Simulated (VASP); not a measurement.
# KHfO3 (Pm-3m) in VASP: notebook

KHfO3 is run at these levels: LDA, PBEsol, BLYP; tasks: single point.

All numbers are computed with VASP 6.6.1; they aren't measurements. Logs are shortened: lines on timing, memory, paths and dates and some standing lists are left out, and cuts for length are marked.

### 1 The cell of the first run

The structure is cubic, space group Pm-3m (No. 221). The conventional cell has a = 4.178 Å, b = 4.178 Å, c = 4.178 Å, α = 90.00°, β = 90.00°, γ = 90.00°. Within 3.9 Å of K (site symmetry m-3m) lie 12 O at 2.95 Å and 8 Hf at 3.62 Å. Within 2.8 Å of Hf (site symmetry m-3m) lie 6 O at 2.09 Å. Within 2.8 Å of O (site symmetry 4/mmm) lie 2 Hf at 2.09 Å.

### 2 Single point, LDA

The input, INCAR:

```
SYSTEM = KHfO3
PREC = Accurate
ENCUT = 520
EDIFF = 1E-6
ISMEAR = -1
SIGMA = 0.1
LREAL = .False.
LASPH = .True.
NELM = 60
ALGO = Normal
ISIF = 2
LWAVE = .False.
LCHARG = .True.
LELF = .True.
LVHAR = .True.
NBANDS = 26
```

The input, KPOINTS:

```
regular mesh
0
Gamma
  6 6 6
  0 0 0
```

The input, POSCAR:

```
KHfO3
1.0
    4.1779540000      0.0000000000      0.0000000000
    0.0000000000      4.1779540000      0.0000000000
    0.0000000000      0.0000000000      4.1779540000
K Hf O
1 1 3
Direct
    0.5000000000      0.5000000000      0.5000000000
    0.0000000000      0.0000000000      0.0000000000
    0.5000000000      0.0000000000      0.0000000000
    0.0000000000      0.5000000000      0.0000000000
    0.0000000000      0.0000000000      0.5000000000
```

Potentials or basis: VASP PAW LDA potentials, release 64 (K_sv, Hf_pv, O).

Run with:

```sh
$ cat potpaw_LDA.64/K_sv/POTCAR potpaw_LDA.64/Hf_pv/POTCAR potpaw_LDA.64/O/POTCAR > POTCAR
$ mpirun -np 1 vasp_std > vasp.out
```

OUTCAR:

```text
SYSTEM = KHfO3
   PREC = Accurate
   ENCUT = 520
   EDIFF = 1E-6
   ISMEAR = -1
   LREAL = .False.
   LASPH = .True.
   NELM = 60
   ISIF = 2

 ion  position               nearest neighbor table
   1  0.500  0.500  0.500-   2 3.62   2 3.62   2 3.62   2 3.62   2 3.62   2 3.62   2 3.62   2 3.62

   2  0.000  0.000  0.000-   3 2.09   4 2.09   5 2.09   5 2.09   4 2.09   3 2.09   1 3.62   1 3.62
                             1 3.62   1 3.62   1 3.62   1 3.62   1 3.62   1 3.62
   3  0.500  0.000  0.000-   2 2.09   2 2.09
   4  0.000  0.500  0.000-   2 2.09   2 2.09
   5  0.000  0.000  0.500-   2 2.09   2 2.09

  LATTYP: Found a simple cubic cell.
 ALAT       =     4.1779540000

  Lattice vectors:

 A1 = (   4.1779540000,   0.0000000000,   0.0000000000)
 A2 = (   0.0000000000,   4.1779540000,   0.0000000000)
 A3 = (   0.0000000000,   0.0000000000,   4.1779540000)

Analysis of symmetry for initial positions (statically):
=====================================================================
 Subroutine PRICEL returns:
 Original cell was already a primitive cell.

 Routine SETGRP: Setting up the symmetry group for a
 simple cubic supercell.

 Subroutine GETGRP returns: Found 48 space group operations
 (whereof 48 operations were pure point group operations)
 out of a pool of 48 trial point group operations.

The static configuration has the point symmetry O_h .

Analysis of symmetry for dynamics (positions and initial velocities):
=====================================================================
 Subroutine PRICEL returns:
 Original cell was already a primitive cell.

 Routine SETGRP: Setting up the symmetry group for a
 simple cubic supercell.

 Subroutine GETGRP returns: Found 48 space group operations
 (whereof 48 operations were pure point group operations)
 out of a pool of 48 trial point group operations.

The dynamic configuration has the point symmetry O_h .

 Subroutine INISYM returns: Found 48 space group operations
 (whereof 48 operations are pure point group operations),
 and found     1 'primitive' translations

----------------------------------------------------------------------------------------

                                     Primitive cell

  volume of cell :      72.9274

[... 87 lines left out ...]
   ENCUT  =  520.0 eV  38.22 Ry    6.18 a.u.   7.77  7.77  7.77*2*pi/ulx,y,z
   NELM   =     60;   NELMIN=  2; NELMDL= -5     # of ELM steps
   EDIFF  = 0.1E-05   stopping-criterion for ELM
   LREAL  =      F    real-space projection
   EDIFFG = 0.1E-04   stopping-criterion for IOM
   NSW    =      0    number of steps for IOM
   IBRION =     -1    ionic relax: 0-MD 1-quasi-New 2-CG
   NFREE  =      0    steps in history (QN), initial steepest desc. (CG)
   ISIF   =      2    stress and relaxation
   ISYM   =      2    0-nonsym 1-usesym 2-fastsym
   POTIM  = 0.5000    time-step for ionic-motion
   TEBEG  =    0.0;   TEEND  =   0.0 temperature during run
   PSTRESS=    0.0 pullay stress
   NELECT =      37.0000    total number of electrons
   NUPDOWN=      -1.0000    fix difference up-down
   EMIN   =  10.00;   EMAX   =-10.00  energy-range for DOS
   EFERMI =   0.00;   METHOD = LEGACY
   ISMEAR =    -1;   SIGMA  =   0.10  broadening in eV -4-tet -1-fermi 0-gaus
   EFERMI_NEDOS =   21; number of points for ismear=-14 and -15
   IALGO  =     38    algorithm
   IMIX   =      4    mixing-type and parameters
     AMIX     =   0.40;   BMIX     =  1.00
     AMIX_MAG =   1.60;   BMIX_MAG =  1.00
  volume/ion in A,a.u.               =      14.59        98.43
  Fermi-wavevector in a.u.,A,eV,Ry     =   1.305705  2.467425 23.196106  1.704866
  Thomas-Fermi vector in A             =   2.436556
   LORBIT       =      0    0 simple, 1 ext, 2 COOP (PROOUT), +10 PAW based schemes
   GGA     = CA    functional components
   LHFCALC =     F    Hartree Fock is set to
   AEXX    =    0.0000 exact exchange contribution
   IVDW    =     0    specifies the selected vdW correction
   LEPSILON=     F    determine dielectric tensor
   LRPA    =     F    only Hartree local field effects (RPA)
 non-spin polarized calculation
  energy-cutoff  :      520.00
  volume of cell :       72.93
 maximum number of plane-waves:      1984
 NGX is ok and might be reduce to    32
   NGX = 15   NGY = 15   NGZ = 15

 number of electron      37.0000002 magnetization

 Free energy of the ion-electron system (eV)
  ---------------------------------------------------
  ext. energy  EPLUGINS =         0.00000000
  ---------------------------------------------------
  free energy    TOTEN  =       -41.95821615 eV

  energy without entropy =      -41.83870687  energy(sigma->0) =      -41.89846151

 E-fermi :   0.0996     XC(G=0): -10.6438

 val. band max:        0.0941618599   @ k =   0.3333   0.3333   0.1667
 cond. band min:       0.1306576186   @ k =   0.5000   0.3333   0.3333
 fundamental gap:      0.0364957587
 Fermi energy:         0.0996322508

 k-point     1 :       0.0000    0.0000    0.0000
  band No.  band energies     occupation
      1     -28.2299      2.00000
      2     -28.2299      2.00000
      3     -28.2299      2.00000
      4     -26.6194      2.00000
      5     -16.1085      2.00000
      6     -15.4944      2.00000
[... 569 lines left out ...]
     25       8.9331      0.00000
     26      10.1657      0.00000

------------------------ aborting loop because EDIFF is reached ----------------------------------------

  FORCE on cell =-STRESS in cart. coord.  units (eV):
  Direction    XX          YY          ZZ          XY          YZ          ZX
  --------------------------------------------------------------------------------------
  -------------------------------------------------------------------------------------
  Total       -4.0282246     -4.0282246     -4.0282246      0.0000000      0.0000000     -0.0000000
  in kB      -88.4979683    -88.4979683    -88.4979683      0.0000000      0.0000000     -0.0000000
  external PRESSURE =     -88.4979683 kB  Pullay stress =       0.0000000 kB

 VOLUME and BASIS-vectors are now :
 -----------------------------------------------------------------------------
  energy-cutoff  :      520.00
  volume of cell :       72.93
      direct lattice vectors                 reciprocal lattice vectors
     4.177954000  0.000000000  0.000000000     0.239351606  0.000000000  0.000000000
     0.000000000  4.177954000  0.000000000     0.000000000  0.239351606  0.000000000
     0.000000000  0.000000000  4.177954000     0.000000000  0.000000000  0.239351606

 POSITION                                       TOTAL-FORCE (eV/Angst)
 -----------------------------------------------------------------------------------
      2.08898      2.08898      2.08898         0.000000      0.000000      0.000000
      0.00000      0.00000      0.00000         0.000000      0.000000      0.000000
      2.08898      0.00000      0.00000         0.000000      0.000000      0.000000
      0.00000      2.08898      0.00000         0.000000      0.000000      0.000000
      0.00000      0.00000      2.08898         0.000000      0.000000      0.000000
 -----------------------------------------------------------------------------------
    total drift:                                0.000000      0.000000     -0.000000

  FREE ENERGIE OF THE ION-ELECTRON SYSTEM (eV)
  ---------------------------------------------------
  free  energy   TOTEN  =       -41.9582161537 eV

  energy  without entropy=      -41.8387068723  energy(sigma->0) =      -41.89846151
```

Wall time 22 s (1 thread of Intel Xeon 6455B, shared host); peak memory 0.17 GiB.

Results:

```
Free energy : -41.9582 eV
Pressure    : -8.8 GPa
```

Caveat: spin-orbit coupling is left out, which moves the levels of the heavy elements; an odd number of electrons without spin polarisation forces a metal; a magnetic or distorted state may lie lower.

### 3 Single point, PBEsol

The input, INCAR:

```
ALGO = Normal
EDIFF = 1E-6
ENCUT = 520
GGA = PS
ISIF = 2
ISMEAR = -1
LASPH = True
LCHARG = False
LREAL = False
LWAVE = False
NBANDS = 26
NELM = 80
PREC = Accurate
SIGMA = 0.1
```

The input, KPOINTS:

```
k-points
0
Gamma
  6 6 6
```

POSCAR is that of step 2.

Potentials or basis: VASP PAW PBE potentials, release 64 (K_sv, Hf_pv, O).

Run with:

```sh
$ cat potpaw_PBE.64/K_sv/POTCAR potpaw_PBE.64/Hf_pv/POTCAR potpaw_PBE.64/O/POTCAR > POTCAR
$ mpirun -np 1 vasp_std > vasp.out
```

Wall time 25 s (1 thread of Intel Xeon 6455B, shared host); peak memory 0.2 GiB.

Results (log left out):

```
Free energy : -40.0949 eV
Pressure    : -4.8 GPa
```

Levels at points of the mesh, in eV from the Fermi level:
```
           k point  band 15  band 16  band 17  band 18  band 19  band 20  band 21  band 22  band 23  band 24
(0.00, 0.00, 0.00)    -0.56    -0.56    -0.13    -0.13    -0.13     4.46     4.46     4.46     5.98     7.96
(0.50, 0.00, 0.00)    -1.47    -1.47    -0.92    -0.29    -0.29     4.69     6.65     6.65     8.47     8.54
(0.50, 0.50, 0.00)    -1.71    -0.93    -0.93    -0.83     0.26     6.67     6.67     7.97     8.66    10.13
(0.50, 0.50, 0.50)    -2.79    -2.79     0.29     0.29     0.29     8.11     8.11     8.11     8.92     8.92
```

Caveat: the PAW data sets were made with another functional, which shifts forces and pressure a little; spin-orbit coupling is left out, which moves the levels of the heavy elements; an odd number of electrons without spin polarisation forces a metal; a magnetic or distorted state may lie lower.

### 4 Single point, BLYP

The input, INCAR:

```
PREC = Accurate
ENCUT = 520
EDIFF = 1E-6
ISMEAR = -1
SIGMA = 0.1
LREAL = False
LASPH = True
NELM = 60
ALGO = Normal
ISIF = 2
LWAVE = False
LCHARG = True
GGA = B5
ALDAX = 1.0
AGGAX = 1.0
AGGAC = 1.0
ALDAC = 0.0
LELF = True
LVHAR = True
NBANDS = 26
```

The input, KPOINTS:

```
Automatic mesh
0
Gamma
  6 6 6
```

POSCAR is that of step 3.

Run with:

```sh
$ cat potpaw_PBE.64/K_sv/POTCAR potpaw_PBE.64/Hf_pv/POTCAR potpaw_PBE.64/O/POTCAR > POTCAR
$ mpirun -np 1 vasp_std > vasp.out
```

It took 32 s on 1 thread of Intel Xeon 6455B, shared host; peak memory 0.19 GiB.

The run converged. Its results:

- Free energy: -37.0643 eV
- Pressure: 3.3 GPa

Levels at points of the mesh, in eV from the Fermi level:
| k point | band 17 | band 18 | band 19 | band 20 | band 21 | band 22 |
| --- | --- | --- | --- | --- | --- | --- |
| (0.00, 0.00, 0.00) | -0.14 | -0.14 | -0.14 | 4.60 | 4.60 | 4.60 |
| (0.50, 0.00, 0.00) | -0.89 | -0.29 | -0.29 | 4.82 | 6.71 | 6.71 |
| (0.50, 0.50, 0.00) | -0.90 | -0.81 | 0.25 | 6.73 | 6.73 | 7.99 |
| (0.50, 0.50, 0.50) | 0.28 | 0.28 | 0.28 | 8.12 | 8.12 | 8.12 |

Caveat: the PAW data sets were made with another functional, which shifts forces and pressure a little; spin-orbit coupling is left out, which moves the levels of the heavy elements; an odd number of electrons without spin polarisation forces a metal; a magnetic or distorted state may lie lower.

### 5 Overview

```tsv
level	potentials or basis	gap on the mesh (eV)	pressure (GPa)
LDA	VASP PAW LDA potentials, release 64 (K_sv, Hf_pv, O)	none	-8.8
PBEsol	VASP PAW PBE potentials, release 64 (K_sv, Hf_pv, O)	none	-4.8
BLYP	VASP PAW PBE potentials, release 64 (K_sv, Hf_pv, O)	none	3.3
```

Alike in all rows: task single point; no spin polarisation; cell as given; k mesh 6 × 6 × 6; cutoff (eV) 520; smearing fermi-dirac 0.1 eV.

Caveats: spin-orbit coupling is left out, which moves the levels of the heavy elements; an odd number of electrons without spin polarisation forces a metal; a magnetic or distorted state may lie lower; the PAW data sets were made with another functional, which shifts forces and pressure a little (some runs).

Total energies depend on the potentials used, so only differences within one code and one set of settings carry meaning.
